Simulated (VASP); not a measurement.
# Ti3Zn (Pm-3m) in VASP: relaxation of cell and atoms with r2SCAN

Aim: the relaxation of cell and atoms of Ti3Zn with r2SCAN.

All numbers are computed with VASP 6.6.1; they aren't measurements. Logs are shortened: lines on timing, memory, paths and dates and some standing lists are left out, and cuts for length are marked.

### 1 The cell of the first run

The structure is cubic, space group Pm-3m (No. 221). The conventional cell has a = 4.004 Å, b = 4.004 Å, c = 4.004 Å, α = 90.00°, β = 90.00°, γ = 90.00°. Ti (site symmetry 4/mmm) has 8 Ti at 2.83 Å and 4 Zn at 2.83 Å within 3.7 Å. Zn (site symmetry m-3m) has 12 Ti at 2.83 Å within 3.7 Å.

### 2 Relaxation of cell and atoms, r2SCAN

The input, POSCAR:

```
Ti3Zn
1.0
    4.0037520000      0.0000000000      0.0000000000
    0.0000000000      4.0037520000      0.0000000000
    0.0000000000      0.0000000000      4.0037520000
Ti Zn
3 1
Direct
    0.0000000000      0.5000000000      0.5000000000
    0.5000000000      0.0000000000      0.5000000000
    0.5000000000      0.5000000000      0.0000000000
    0.0000000000      0.0000000000      0.0000000000
```

The input, INCAR.step1:

```
PREC     = Accurate       # precision mode
ENCUT    = 600            # plane-wave cutoff, eV
ISMEAR   = 0              # smearing method
SIGMA    = 0.05           # smearing width, eV
LREAL    = False          # projectors in reciprocal space
LASPH    = True           # aspherical terms in the spheres
NELM     = 100            # most SCF steps
GGA      = PE             # functional
ALGO     = Normal         # electronic algorithm
EDIFF    = 1E-4           # SCF threshold, eV
LWAVE    = True           # write WAVECAR
LCHARG   = False          # write CHGCAR
```

The input, INCAR.step2:

```
PREC     = Accurate       # precision mode
ENCUT    = 600            # plane-wave cutoff, eV
EDIFF    = 1E-6           # SCF threshold, eV
ISMEAR   = 0              # smearing method
SIGMA    = 0.05           # smearing width, eV
LREAL    = False          # projectors in reciprocal space
LASPH    = True           # aspherical terms in the spheres
NELM     = 100            # most SCF steps
ALGO     = Normal         # electronic algorithm
ISIF     = 3              # what is computed and relaxed
LWAVE    = False          # write WAVECAR
LCHARG   = False          # write CHGCAR
METAGGA  = R2SCAN         # meta-GGA
LMIXTAU  = True         
IBRION   = 2              # ionic algorithm
NSW      = 80             # ionic steps
EDIFFG   = -0.02          # ionic threshold
ISTART   = 1
```

The input, KPOINTS:

```
Automatic mesh
0
Gamma
  7 7 7
```

Potentials or basis: VASP PAW PBE potentials, release 64 (Ti_sv, Zn).

The run is started by

```sh
$ cat potpaw_PBE.64/Ti_sv/POTCAR potpaw_PBE.64/Zn/POTCAR > POTCAR
$ cp INCAR.step1 INCAR
$ mpirun -np 1 vasp_std > vasp.out
$ cp INCAR.step2 INCAR
$ mpirun -np 1 vasp_std > vasp.out
```

OUTCAR:

```text
PREC = Accurate
   ENCUT = 600
   EDIFF = 1E-6
   ISMEAR = 0
   LREAL = False
   LASPH = True
   NELM = 100
   ISIF = 3
   METAGGA = R2SCAN
   IBRION = 2
   NSW = 80
   EDIFFG = -0.02
   ISTART = 1

 ion  position               nearest neighbor table
   1  0.000  0.500  0.500-   2 2.83   3 2.83   4 2.83   3 2.83   4 2.83   2 2.83   4 2.83   4 2.83
                             2 2.83   3 2.83   3 2.83   2 2.83
   2  0.500  0.000  0.500-   1 2.83   3 2.83   4 2.83   3 2.83   4 2.83   1 2.83   3 2.83   3 2.83
                             1 2.83   4 2.83   4 2.83   1 2.83
   3  0.500  0.500  0.000-   1 2.83   2 2.83   4 2.83   1 2.83   2 2.83   2 2.83   4 2.83   2 2.83
                             1 2.83   4 2.83   1 2.83   4 2.83
   4  0.000  0.000  0.000-   1 2.83   2 2.83   3 2.83   1 2.83   2 2.83   1 2.83   3 2.83   1 2.83
                             2 2.83   3 2.83   2 2.83   3 2.83

  LATTYP: Found a simple cubic cell.
 ALAT       =     4.0037520000

  Lattice vectors:

 A1 = (   4.0037520000,   0.0000000000,   0.0000000000)
 A2 = (   0.0000000000,   4.0037520000,   0.0000000000)
 A3 = (   0.0000000000,   0.0000000000,   4.0037520000)

Analysis of symmetry for initial positions (statically):
=====================================================================
 Subroutine PRICEL returns:
 Original cell was already a primitive cell.

 Routine SETGRP: Setting up the symmetry group for a
 simple cubic supercell.

 Subroutine GETGRP returns: Found 48 space group operations
 (whereof 48 operations were pure point group operations)
 out of a pool of 48 trial point group operations.

The static configuration has the point symmetry O_h .

Analysis of symmetry for dynamics (positions and initial velocities):
=====================================================================
 Subroutine PRICEL returns:
 Original cell was already a primitive cell.

 Routine SETGRP: Setting up the symmetry group for a
 simple cubic supercell.

 Subroutine GETGRP returns: Found 48 space group operations
 (whereof 48 operations were pure point group operations)
 out of a pool of 48 trial point group operations.

The dynamic configuration has the point symmetry O_h .

 Subroutine INISYM returns: Found 48 space group operations
 (whereof 48 operations are pure point group operations),
 and found     1 'primitive' translations

----------------------------------------------------------------------------------------

                                     Primitive cell

  volume of cell :      64.1803

  direct lattice vectors                    reciprocal lattice vectors
     4.003752000  0.000000000  0.000000000     0.249765720  0.000000000  0.000000000
     0.000000000  4.003752000  0.000000000     0.000000000  0.249765720  0.000000000
     0.000000000  0.000000000  4.003752000     0.000000000  0.000000000  0.249765720

  length of vectors
     4.003752000  4.003752000  4.003752000     0.249765720  0.249765720  0.249765720

  position of ions in fractional coordinates (direct lattice)
     0.000000000  0.500000000  0.500000000
     0.500000000  0.000000000  0.500000000
     0.500000000  0.500000000  0.000000000
     0.000000000  0.000000000  0.000000000

  ion indices of the primitive-cell ions
   primitive index   ion index
                 1           1
                 2           2
                 3           3
                 4           4

----------------------------------------------------------------------------------------

 KPOINTS: Automatic mesh

Automatic generation of k-mesh.
 Grid dimensions read from file:
 generate k-points for:    7    7    7

 Generating k-lattice:

  Cartesian coordinates                     Fractional coordinates (reciprocal lattice)
     0.035680817  0.000000000  0.000000000     0.142857143  0.000000000  0.000000000
     0.000000000  0.035680817  0.000000000     0.000000000  0.142857143  0.000000000
     0.000000000  0.000000000  0.035680817     0.000000000  0.000000000  0.142857143

  Length of vectors
     0.035680817  0.035680817  0.035680817

  Shift w.r.t. Gamma in fractional coordinates (k-lattice)
     0.000000000  0.000000000  0.000000000

 Subroutine IBZKPT returns following result:
 ===========================================

 Found     20 irreducible k-points:

 Following reciprocal coordinates:
            Coordinates               Weight
  0.000000  0.000000  0.000000      1.000000
  0.142857  0.000000  0.000000      6.000000
  0.285714  0.000000  0.000000      6.000000
  0.428571  0.000000  0.000000      6.000000
  0.142857  0.142857  0.000000     12.000000
  0.285714  0.142857  0.000000     24.000000
[... 12 lines left out ...]
  0.428571  0.428571  0.285714     24.000000
  0.428571  0.428571  0.428571      8.000000
   k-points           NKPTS =     20   k-points in BZ     NKDIM =     20   number of bands    NBANDS=     28
   number of dos      NEDOS =    301   number of ions     NIONS =      4
   total plane-waves  NPLWV =  32768
   dimension x,y,z NGX =    32 NGY =   32 NGZ =   32
   dimension x,y,z NGXF=    64 NGYF=   64 NGZF=   64
   ions per type =               3   1
   NGX,Y,Z   is equivalent  to a cutoff of  13.29, 13.29, 13.29 a.u.
   NGXF,Y,Z  is equivalent  to a cutoff of  26.57, 26.57, 26.57 a.u.
 SYSTEM =  unknown system
   PREC   = accura    normal or accurate (medium, high low for compatibility)
   ISTART =      1    job   : 0-new  1-cont  2-samecut
   ICHARG =      0    charge: 1-file 2-atom 10-const
   ISPIN  =      1    spin polarized calculation?
   LNONCOLLINEAR =      F non collinear calculations
   LSORBIT =      F    spin-orbit coupling
   LASPH  =      T    aspherical Exc in radial PAW
   ENCUT  =  600.0 eV  44.10 Ry    6.64 a.u.   8.00  8.00  8.00*2*pi/ulx,y,z
   NELM   =    100;   NELMIN=  2; NELMDL=  0     # of ELM steps
   EDIFF  = 0.1E-05   stopping-criterion for ELM
   LREAL  =      F    real-space projection
   EDIFFG = -.2E-01   stopping-criterion for IOM
   NSW    =     80    number of steps for IOM
   IBRION =      2    ionic relax: 0-MD 1-quasi-New 2-CG
   NFREE  =      1    steps in history (QN), initial steepest desc. (CG)
   ISIF   =      3    stress and relaxation
   ISYM   =      2    0-nonsym 1-usesym 2-fastsym
   POTIM  = 0.5000    time-step for ionic-motion
   TEBEG  =    0.0;   TEEND  =   0.0 temperature during run
   PSTRESS=    0.0 pullay stress
   NELECT =      48.0000    total number of electrons
   NUPDOWN=      -1.0000    fix difference up-down
   EMIN   =  10.00;   EMAX   =-10.00  energy-range for DOS
   EFERMI =   0.00;   METHOD = LEGACY
   ISMEAR =     0;   SIGMA  =   0.05  broadening in eV -4-tet -1-fermi 0-gaus
   EFERMI_NEDOS =   21; number of points for ismear=-14 and -15
   IALGO  =     38    algorithm
   IMIX   =      4    mixing-type and parameters
     AMIX     =   0.40;   BMIX     =  1.00
     AMIX_MAG =   1.60;   BMIX_MAG =  1.00
  volume/ion in A,a.u.               =      16.05       108.28
  Fermi-wavevector in a.u.,A,eV,Ry     =   1.486009  2.808150 30.044690  2.208222
  Thomas-Fermi vector in A             =   2.599349
   LORBIT       =      0    0 simple, 1 ext, 2 COOP (PROOUT), +10 PAW based schemes
   METAGGA = R2SCAN    functional components
   LHFCALC =     F    Hartree Fock is set to
   AEXX    =    0.0000 exact exchange contribution
   IVDW    =     0    specifies the selected vdW correction
   LEPSILON=     F    determine dielectric tensor
   LRPA    =     F    only Hartree local field effects (RPA)
 conjugate gradient relaxation of ions
 non-spin polarized calculation
 Gauss-broadening in eV      SIGMA  =   0.05
  energy-cutoff  :      600.00
  volume of cell :       64.18
 maximum number of plane-waves:      2170
 NGX is ok and might be reduce to    32
   NGX = 15   NGY = 15   NGZ = 15

 number of electron      48.0000012 magnetization

 Free energy of the ion-electron system (eV)
  ---------------------------------------------------
  ext. energy  EPLUGINS =         0.00000000
  ---------------------------------------------------
  free energy    TOTEN  =       -48.20552330 eV

  energy without entropy =      -48.19787747  energy(sigma->0) =      -48.20170038

 E-fermi :   7.3010     XC(G=0): -12.7302

 val. band max:        7.2911461920   @ k =   0.2857   0.2857   0.2857
 cond. band min:       7.3221746874   @ k =   0.4286   0.2857   0.2857
 fundamental gap:      0.0310284954
 Fermi energy:         7.3010279718

 k-point     1 :       0.0000    0.0000    0.0000
  band No.  band energies     occupation
      1     -51.6444      2.00000
      2     -51.4705      2.00000
      3     -51.4705      2.00000
      4     -27.0720      2.00000
      5     -27.0720      2.00000
      6     -27.0720      2.00000
[... 20 lines left out ...]
     27       9.2271      0.00000
     28       9.5978      0.00000

 k-point     2 :       0.1429    0.0000    0.0000
  band No.  band energies     occupation
      1     -51.6368      2.00000
      2     -51.4781      2.00000
      3     -51.4704      2.00000
      4     -27.0553      2.00000
      5     -27.0553      2.00000
      6     -27.0480      2.00000
[... 20 lines left out ...]
     27       8.9370      0.00000
     28       9.4890      0.00000

 k-point     3 :       0.2857    0.0000    0.0000
  band No.  band energies     occupation
      1     -51.6162      2.00000
      2     -51.4987      2.00000
      3     -51.4702      2.00000
      4     -27.0115      2.00000
      5     -27.0115      2.00000
      6     -26.9807      2.00000
[... 20 lines left out ...]
     27       8.6614      0.00000
     28       9.2334      0.00000

 k-point     4 :       0.4286    0.0000    0.0000
  band No.  band energies     occupation
      1     -51.5916      2.00000
      2     -51.5232      2.00000
      3     -51.4700      2.00000
      4     -26.9647      2.00000
      5     -26.9647      2.00000
      6     -26.8935      2.00000
[... 454 lines left out ...]
     27       8.0361      0.00000
     28       8.9891      0.00000

 k-point    19 :       0.4286    0.4286    0.2857
  band No.  band energies     occupation
      1     -51.5402      2.00000
      2     -51.5244      2.00000
      3     -51.5172      2.00000
      4     -27.1389      2.00000
      5     -27.0542      2.00000
      6     -27.0034      2.00000
[... 20 lines left out ...]
     27       8.1736      0.00000
     28       8.6494      0.00000

 k-point    20 :       0.4286    0.4286    0.4286
  band No.  band energies     occupation
      1     -51.5328      2.00000
      2     -51.5242      2.00000
      3     -51.5242      2.00000
      4     -27.1957      2.00000
      5     -27.0553      2.00000
      6     -27.0523      2.00000
[... 20 lines left out ...]
     27       8.2251      0.00000
     28       8.3804      0.00000

------------------------ aborting loop because EDIFF is reached ----------------------------------------

  FORCE on cell =-STRESS in cart. coord.  units (eV):
  Direction    XX          YY          ZZ          XY          YZ          ZX
  --------------------------------------------------------------------------------------
  -------------------------------------------------------------------------------------
  Total        0.0662134      0.0662134      0.0662134     -0.0000000      0.0000000      0.0000000
  in kB        1.6529325      1.6529325      1.6529325     -0.0000000      0.0000000      0.0000000
  external PRESSURE =       1.6529325 kB  Pullay stress =       0.0000000 kB

 VOLUME and BASIS-vectors are now :
 -----------------------------------------------------------------------------
  energy-cutoff  :      600.00
  volume of cell :       64.18
      direct lattice vectors                 reciprocal lattice vectors
     4.003752000  0.000000000  0.000000000     0.249765720  0.000000000  0.000000000
     0.000000000  4.003752000  0.000000000     0.000000000  0.249765720  0.000000000
     0.000000000  0.000000000  4.003752000     0.000000000  0.000000000  0.249765720

 POSITION                                       TOTAL-FORCE (eV/Angst)
 -----------------------------------------------------------------------------------
      0.00000      2.00188      2.00188         0.000000      0.000000      0.000000
      2.00188      0.00000      2.00188         0.000000      0.000000      0.000000
      2.00188      2.00188      0.00000         0.000000      0.000000      0.000000
      0.00000      0.00000      0.00000         0.000000      0.000000      0.000000
 -----------------------------------------------------------------------------------
    total drift:                                0.000000     -0.000000     -0.000000

  FREE ENERGIE OF THE ION-ELECTRON SYSTEM (eV)
  ---------------------------------------------------
  free  energy   TOTEN  =       -48.2055233035 eV

  energy  without entropy=      -48.1978774658  energy(sigma->0) =      -48.20170038

 reached required accuracy - stopping structural energy minimisation
```

Wall time 91 s (1 thread of Intel Xeon Platinum 8259CL at 2.50GHz (Skylake/Cascade Lake), shared host); peak memory 0.2 GiB.

Results:

| Item | Value |
| --- | --- |
| Free energy | -48.2055 eV |
| Pressure after relaxing | 0.2 GPa |
| Band gap on the k mesh | zero (bands 24 and 25 overlap by 0.28 eV) |

Final structure:
```cif
data_structure
_symmetry_space_group_name_H-M 'P 1'
_symmetry_Int_Tables_number 1
_cell_length_a 4.0038
_cell_length_b 4.0038
_cell_length_c 4.0038
_cell_angle_alpha 90.000
_cell_angle_beta 90.000
_cell_angle_gamma 90.000
_cell_volume 64.18
loop_
_atom_site_label
_atom_site_type_symbol
_atom_site_fract_x
_atom_site_fract_y
_atom_site_fract_z
_atom_site_occupancy
Ti1 Ti 0.00000 0.50000 0.50000 1
Ti2 Ti 0.50000 0.00000 0.50000 1
Ti3 Ti 0.50000 0.50000 0.00000 1
Zn1 Zn 0.00000 0.00000 0.00000 1
```

Caveat: the relaxation stopped at its first step, so nothing moved; the PAW data sets were made with another functional, which shifts forces and pressure a little.
